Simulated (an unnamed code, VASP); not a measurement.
# Cross-check of BP between VASP and the unnamed code, part 2 of 2

Aim: how closely do two programs agree when they are given the same cell, functional and k mesh? The cell is taken from a series of runs on this material, whose earlier steps may have relaxed, scaled, displaced or heated it; both programs get it as it stands.

VASP 6.6.1 and the unnamed code.

So far: The structure; VASP: zone-centre phonons, PBE.

## Step 3: unnamed code: zone-centre phonons, PBE

Level of this step: the unnamed code beside VASP: Kohn-Sham DFT, plane waves, PBE (unnamed code).

The unnamed code runs on its default PAW (the set named soft_2) files.

The same cell, functional and mesh now go to the unnamed code, which takes its cutoff from its data sets.

input.yaml reads:

```yaml
crystal:
  lattice:
    - [0.0, 2.2741853197, 2.2741853197]
    - [2.2741853197, 0.0, 2.2741853197]
    - [2.2741853197, 2.2741853197, 0.0]
  atoms:
    - { symbol: B, position: [0.0, 0.0, 0.0] }
    - { symbol: P, position: [0.25, 0.25, 0.25] }
kpoints:
  mp_grid: { grid: [12, 12, 12] }
hamiltonian:
  xc: pbe
scf:
  occupations: { method: fixed }
output:
  eigenvalues: true
phonons:
  method: dfpt
  dielectric: true
  rigid_motions: translations
  qmesh: [4, 4, 4]
  temperatures: { t_max: 1000, t_step: 50 }
  qpath:
    path:
      - [[0.0, 0.0, 0.0], [-0.5, -0.5, 0.0], [-0.375, -0.375, 0.25]]
      - [[-0.375, 0.0, 0.375], [0.0, 0.0, 0.0], [0.0, 0.0, 0.5], [-0.5, -0.25, 0.25], [-0.5, -0.5, 0.0]]
    npoints: 10
```

Command:

```bash
$ dft run input.yaml --threads 2 --pin off --max-ram 5120MiB --backend cpu --events-out ev --progress --plain --runs-dir out
```

Numbers of over 12 decimals in the logs are rounded to 6 here.

Output:

```text
Warning: phonons: the dynamical matrix that this run interpolates holds no multipole term above the dipole-dipole one, and a site of this crystal is no centre of inversion, so its interpolated transverse optical and acoustic branches and sound speeds can stay off near Gamma, and the density of states and the thermodynamics with them. What a run solves at a wave vector of phonons.qpoints, Gamma apart, where the deck admits one, is free of this, and under fd what a larger phonons.supercell samples
Engine: dft, x86_64-unknown-linux-gnu
Pseudopotentials: kind: paw
Pseudopotential: B, paw, valence charge 3, recommended cutoff 420 eV (normal), B.paw
Pseudopotential: P, paw, valence charge 5, recommended cutoff 420 eV (normal), P.paw
Functional definition: PBE
  parameter kappa = 0.804
  parameter beta = 0.066725
  exchange = pbe_x(kappa = kappa, mu = beta*pi^2/3)
  correlation = pbe_c(beta = beta)
Crystal: 2 atoms, lattice volume = 23.524 Å³
Basis set: ecut = 420 eV, 459 PW (Γ), exchange–correlation on 48×48×48 points (8 copies of the dense FFT grid, shifted against one another)
Bands: 8, of which v1, the nominal top of the filled ones, is band 4 counted from 1 (3 counted from 0)
Symmetry: 24 space group operations
k-points: 280 of 1728 (irreducible under 4 space group operations, time reversal used)
Non-local potential: B, projectors of the file, l = 0: 2, l = 1: 2, l = 2: 1
Non-local potential: P, projectors of the file, l = 0: 2, l = 1: 2, l = 2: 2
PAW form: soft (Blöchl's): semilocal exchange-correlation on the pseudo side does not see the compensation charge
PAW one-centre angular grid: B, 110 points (default); XC on 64 Gauss nodes
PAW one-centre angular grid: P, 110 points (default); XC on 64 Gauss nodes
Initial density: superposition of atomic densities (neutral atoms: chi_scale 0, normalization atom), corrected by the library's trained network
Initial wavefunctions: pseudopotential atomic-orbital guess
Functional: x = pbe(κ = 0.804, μ = 0.219515), c = pbe(β = 0.066725)
SCF iter   1: F=—  HF=-912.447200 eV  |F-HF|=—  |Δ(HF+E_count)|=         —  Δρ=1.57e-3  dr2=5.27e-4  ethr=1.77e-3  ⟨swp⟩=5.1  Hψ=16423  notcnv=0  defer=530
preconditioner: auto → none  [insulator: Δε(μ)=1.245 eV  Ē_g=12.746 eV  n_scr=0 (ndim 8)  ℏωp=21.7 eV  f_vac=0.000  ε∞_Penn≈3.9]
SCF iter   2: F=—  HF=-912.447298 eV  |F-HF|=—  |Δ(HF+E_count)|=   9.73e-5  Δρ=8.79e-4  dr2=1.80e-4  ethr=6.59e-6  ⟨swp⟩=2.3  Hψ=6183  notcnv=0  defer=548
SCF iter   3: F=—  HF=-912.447261 eV  |F-HF|=—  |Δ(HF+E_count)|=   3.61e-5  Δρ=4.09e-4  dr2=1.88e-5  ethr=2.25e-6  ⟨swp⟩=2.0  Hψ=3168  notcnv=0  defer=531
SCF iter   4: F=—  HF=-912.447283 eV  |F-HF|=—  |Δ(HF+E_count)|=   2.12e-5  Δρ=1.38e-4  dr2=5.70e-6  ethr=2.35e-7  ⟨swp⟩=2.0  Hψ=3381  notcnv=0  defer=512
SCF iter   5: F=—  HF=-912.447282 eV  |F-HF|=—  |Δ(HF+E_count)|=   9.28e-7  Δρ=4.02e-5  dr2=4.87e-7  ethr=7.13e-8  ⟨swp⟩=2.0  Hψ=3112  notcnv=0  defer=467
SCF iter   6: F=—  HF=-912.447282 eV  |F-HF|=—  |Δ(HF+E_count)|=   4.46e-8  Δρ=1.15e-5  dr2=3.98e-8  ethr=6.08e-9  ⟨swp⟩=2.0  Hψ=3293  notcnv=0  defer=461
SCF iter   7: F=—  HF=-912.447282 eV  |F-HF|=—  |Δ(HF+E_count)|=   1.23e-8  Δρ=1.51e-6  dr2=6.89e-10  ethr=4.98e-10  ⟨swp⟩=2.0  Hψ=3291  notcnv=0  defer=461
SCF iter   8: F=-912.447282 eV  HF=-912.447282 eV  |F-HF|=1.36e-12  |Δ(HF+E_count)|=  2.16e-10  Δρ=8.17e-8  dr2=1.90e-12  ethr=1.25e-12  ⟨swp⟩=10.9  Hψ=15770  notcnv=0
SCF 1 converged in 8 iterations: F = -912.447282 eV  dr2 = 1.90e-12
  greatest PAW one-centre occupation: 0.774 electrons in one spin orbital (limit 2), on the P atom at site 1 (counted from 0), in its partial waves of l = 0
NSCF: frozen V_eff on 1 k-points
DFPT response loops at Γ: preconditioner auto → none (the input reference at scf.mixing.eps_inf says where Resta's filter doesn't serve); β = 0.50; Broyden in place of MSR1
── the response to a field inside a basis, on 12×12×12 k-points: an SCF that follows is theirs, and a resumed run solves both again ──
Bands: 5, of which v1, the nominal top of the filled ones, is band 4 counted from 1 (3 counted from 0)
k-points: 182 of 1728 (irreducible under 6 space group operations, time reversal used)
Initial density: handed on by an earlier stage of this run
Initial wavefunctions: pseudopotential atomic-orbital guess (no wavefunctions were taken with the density)
Eigensolver: Dense (182 Hₖ)
SCF iter   1: F=—  HF=-912.447711 eV  |F-HF|=—  |Δ(HF+E_count)|=         —  Δρ=1.49e-4  dr2=6.69e-7  ethr=1.00e-1
preconditioner: auto → none  [insulator: Δε(μ)=1.417 eV  Ē_g=9.861 eV  n_scr=0 (ndim 8)  ℏωp=21.7 eV  f_vac=0.000  ε∞_Penn≈5.8]
SCF iter   2: F=—  HF=-912.447713 eV  |F-HF|=—  |Δ(HF+E_count)|=   2.07e-6  Δρ=7.71e-5  dr2=1.89e-7  ethr=8.36e-9
SCF iter   3: F=-912.447714 eV  HF=-912.447714 eV  |F-HF|=2.13e-8  |Δ(HF+E_count)|=   7.55e-7  Δρ=1.19e-5  dr2=3.46e-8  ethr=2.36e-9
SCF 1 converged in 3 iterations: F = -912.447714 eV  dr2 = 3.46e-8
DFPT response loops at Γ: mixed as the last ones told, above
NSCF: frozen V_eff on 72 k-points
NSCF: frozen V_eff on 1872 k-points
DFPT response loops at q = (0, 0, 0.25) (fractional): mixed as the last ones told, above
NSCF: frozen V_eff on 952 k-points
[...]
Internal energy: -912.447282 eV  (E = F + TS)
E sigma→0 (E₀):  -912.447282 eV
Fermi energy:    9.170889 eV
--- Per-component energies (eV) ---
  E_band       = 21.646479
  E_kinetic    = 121.353953
  E_local      = -68.391907  (includes V_loc(G=0)·N_el)
  E_nonlocal   = 44.982983
  E_hartree    = 17.137826
  E_xc         = -94.744013
  E_vxc        = -100.381574  (∫ρ·V_xc dr)
  E_paw        = -647.945549  (= ΣΔE_a)
  E_vpaw       = -10.192626  (= ΣTr[D̂ρ^β])
  E_aug_tail   = 0.000000  (compensation charges beyond the density's cutoff)
  E_ewald      = -284.840575
  E_smearing   = -0.000000  (= −TS)
  E_closure    = 0.000000  (closes the sum)
  Σ components = -912.447282   (vs F -912.447282, Δ=0.00e0)
--- Band table (eV; the first three rows and the last of 280) ---
  k-point 0: bands = ["-6.2249", "9.1709", "9.1709", "9.1709", "12.5649", "12.5649", "12.5649", "16.4385"]
  k-point 1: bands = ["-6.1004", "8.2152", "8.9589", "8.9589", "12.8577", "12.8577", "12.9103", "16.8111"]
  k-point 2: bands = ["-5.7303", "6.3483", "8.5107", "8.5107", "13.1641", "13.4619", "13.4619", "17.7449"]
  k-point 279: bands = ["-1.1389", "1.1422", "3.5394", "3.7437", "14.4978", "15.9143", "16.3657", "16.5733"]
--- Phonons (Γ-DFPT): 2 representative perturbations + reference, on 280 of 1728 k-points (Σ response iterations 6) ---
  k mesh reduced under 4 symmetry operations, with k and −k counted as one. Each operation leaves every solved perturbation unchanged. A smaller set is not considered because the run solves the response to a homogeneous field
  ASR residual: 2.777e-5 → 0.000e0 eV/Å²; symmetrization residual: 2.722e-7 eV/Å²
  ASR residual per site (eV/Å²): 1.78e-5 2.78e-5
  Γ frequencies (cm⁻¹): 0.00 0.00 0.00 799.59 799.59 799.59
  ε∞ (high-frequency dielectric tensor):
        9.157548    -0.000000    -0.000000
       -0.000000     9.157548     0.000000
       -0.000000     0.000000     9.157548
  ε⁰ (static dielectric tensor: ions relaxed, cell fixed):
        9.256305    -0.000000    -0.000000
       -0.000000     9.256305     0.000000
       -0.000000     0.000000     9.256305
  ε⁰ − ε∞ (ionic part):
        0.098757     0.000000     0.000000
        0.000000     0.098757     0.000000
        0.000000     0.000000     0.098757
  softest optical mode at Γ: 799.59 cm⁻¹; the repairs (sum rule, projections) moved no ω² at Γ by more than (0.70 cm⁻¹)²
  Born effective charges Z* (e; rows j = field, columns β = displacement):
    site 0:
        -0.49181   -0.00000   -0.00000
        -0.00000   -0.49181   -0.00000
         0.00000   -0.00000   -0.49181
    site 1:
         0.49181    0.00000    0.00000
         0.00000    0.49181    0.00000
        -0.00000    0.00000    0.49181
  Z* charge neutrality: 4.870e-5 e pre-enforcement
  solved inside a basis spanned on kpoints, on 12×12×12 k-points, its susceptibility summed on 16×16×16: ε∞ is read to err by 2.6e-2, Z* by 5.5e-3 e (field_mesh: kpoints solves on kpoints); Z* is corrected for what the basis lacks
  optical modes at Γ without the LO–TO term, one row a degenerate level:
      ω (cm⁻¹)  modes    IR ((D/Å)²/amu)
        799.59      3             2.0891
  optical modes at Γ + LO–TO along q̂ = [1.0000, 0.0000, 0.0000]:
      ω (cm⁻¹)  modes    IR ((D/Å)²/amu)
        799.59      2             1.3928
        803.88      1             0.6964
  optical modes at Γ + LO–TO along q̂ = [0.0000, 1.0000, 0.0000]:
      ω (cm⁻¹)  modes    IR ((D/Å)²/amu)
        799.59      2             1.3928
        803.88      1             0.6964
  optical modes at Γ + LO–TO along q̂ = [0.0000, 0.0000, 1.0000]:
      ω (cm⁻¹)  modes    IR ((D/Å)²/amu)
        799.59      2             1.3928
        803.88      1             0.6964
--- Phonons (arbitrary-q DFPT): 8 irreducible q on the 4×4×4 mesh ---
  q = [0.0000, 0.0000, 0.0000] (star 1, of the zone-centre solve; hermiticity 2.89e-8, symmetrization 7.54e-16): 0.00 0.00 0.00 799.59 799.59 799.59
  q = [0.0000, 0.0000, 0.2500] (star 8, 2 solved perturbations on 936 of 1728 k-point pairs; hermiticity 2.24e-8, symmetrization 3.48e-15): 177.99 177.99 343.45 771.13 771.13 785.92
  q = [0.0000, 0.0000, -0.5000] (star 4, 2 solved perturbations on 476 of 1728 k-point pairs; hermiticity 9.80e-9, symmetrization 2.23e-15): 224.58 224.58 505.56 751.25 757.35 757.35
  q = [0.0000, 0.2500, 0.2500] (star 6, 4 solved perturbations in 1608 linear systems a pass and spin channel, the states on 510 of 1728 k-point pairs; hermiticity 2.55e-8, symmetrization 1.82e-15): 238.56 238.56 360.30 740.04 740.04 799.09
  q = [0.0000, 0.2500, -0.5000] (star 24, 4 solved perturbations in 5328 linear systems a pass and spin channel, the states on 1728 of 1728 k-point pairs; hermiticity 1.81e-8, symmetrization 2.04e-15): 284.08 362.32 455.76 693.12 719.59 777.04
  q = [0.0000, 0.2500, -0.2500] (star 12, 4 solved perturbations in 2892 linear systems a pass and spin channel, the states on 936 of 1728 k-point pairs; hermiticity 2.76e-8, symmetrization 3.09e-15): 261.73 351.69 410.30 705.91 732.61 778.35
  q = [0.0000, -0.5000, -0.5000] (star 3, 4 solved perturbations in 886 linear systems a pass and spin channel, the states on 280 of 1728 k-point pairs; hermiticity 2.12e-8, symmetrization 2.91e-15): 313.40 313.40 525.07 700.88 700.88 780.71
  q = [0.2500, -0.5000, -0.2500] (star 6, 4 solved perturbations in 1544 linear systems a pass and spin channel, the states on 510 of 1728 k-point pairs; hermiticity 1.83e-8, symmetrization 2.70e-15): 366.59 412.33 434.86 660.73 700.19 770.32
  sum rule: each row above includes the acoustic sum rule's correction from the zone centre's row sums; it moved no ω² by more than (0.67 cm⁻¹)²
  mesh force constants: q→R imaginary residual 1.28e-18; ASR residual 2.777e-5 → 0.000e0 eV/Å²; symmetrization residual 1.421e-14 eV/Å²
  interpolated dispersion: 63 rows × 6 modes
  density of states and harmonic sums: on the 24×24×24 q-mesh, interpolated from the force constants of a 4×4×4 supercell (with the dipole–dipole term)
  largest difference from the sums on the solved wave vectors: F 7.71e-3 eV, S 1.17e-5 and C_V 4.02e-6 eV/K
  zero-point energy: 0.199972 eV/cell   skipped modes (ω ≤ 0): 3   left out of the sums: 3.62e-5 of the cell's modes: C_V's classical limit lies that fraction below 3 k_B per atom; for a crystal, a wire or a layer, F and S can be off by more, and a phonons.interpolated_qmesh denser along its periods is the remedy for the sampling
[key lines of the parts left out:]
SCF converged after 8 iterations
Free energy (F): -912.447282 eV
```

Elapsed: 62 s, on 2 threads of Intel Xeon 6975P-C (Granite Rapids), shared host.

The column dr2 measures how far the density is from self-consistency, as an energy; F and HF (Harris–Foulkes) agree once it is small.

## Step 4: Differences

Known differences besides the potentials themselves: fixed occupations in the unnamed code, narrow Gaussian smearing in VASP; VASP's run holds the zone centre alone; VASP's response is taken on the typed mesh, the unnamed code refines its own for the field response alone; the cutoff is 420 eV in the unnamed code and 500 eV in VASP. Total energies have different zeros and are not compared.

Compared:

```csv
quantity,unnamed code,VASP,difference
ε∞ xx,9.16,9.21,-0.60 %
ε∞ yy,9.16,9.21,-0.60 %
ε∞ zz,9.16,9.21,-0.60 %
Born charge of B1 (mean of the diagonal) (e),-0.49,-0.48,-0.02
Born charge of P2 (mean of the diagonal) (e),0.49,0.48,+0.02
optical mode 1 to 3 (cm⁻¹),799.6,798.3,+0.16 %
```

Modes are paired by rising frequency, not by their patterns, so a pair may set unlike modes beside each other; they are those without the splitting of longitudinal modes.

## Step 5: Results

| Item | Value |
| --- | --- |
| r.m.s. difference of the optical zone-centre modes, each program's sorted by frequency (zone-centre phonons, PBE) | 1.3 cm⁻¹ |
| difference in ε∞ xx (zone-centre phonons, PBE) | -0.6 % |

What this shows: The r.m.s. difference of the optical zone-centre modes, each program's sorted by frequency is 1.3 cm⁻¹ (zone-centre phonons, PBE). Among the rows given in per cent, the largest difference of the zone-centre phonons, PBE pair is in ε∞ xx, -0.6 %. How closely two codes agree says nothing of how well the functional describes the real material.

[Lines on the potential files, build, host, timing and source positions are cut from VASP's logs without a mark.]

[Logs are printed without paths, hosts, clocks, repeated set-up lines and the standing remarks that a program may print on its own settings, such as how far it seeks lower states.]

[Hosts, paths, dates, database ids (printed as entryN), source tags and the programs' standing remarks are cut or masked in the printed files.]

[VASP runs that did not converge can be left out without a line of their own.]
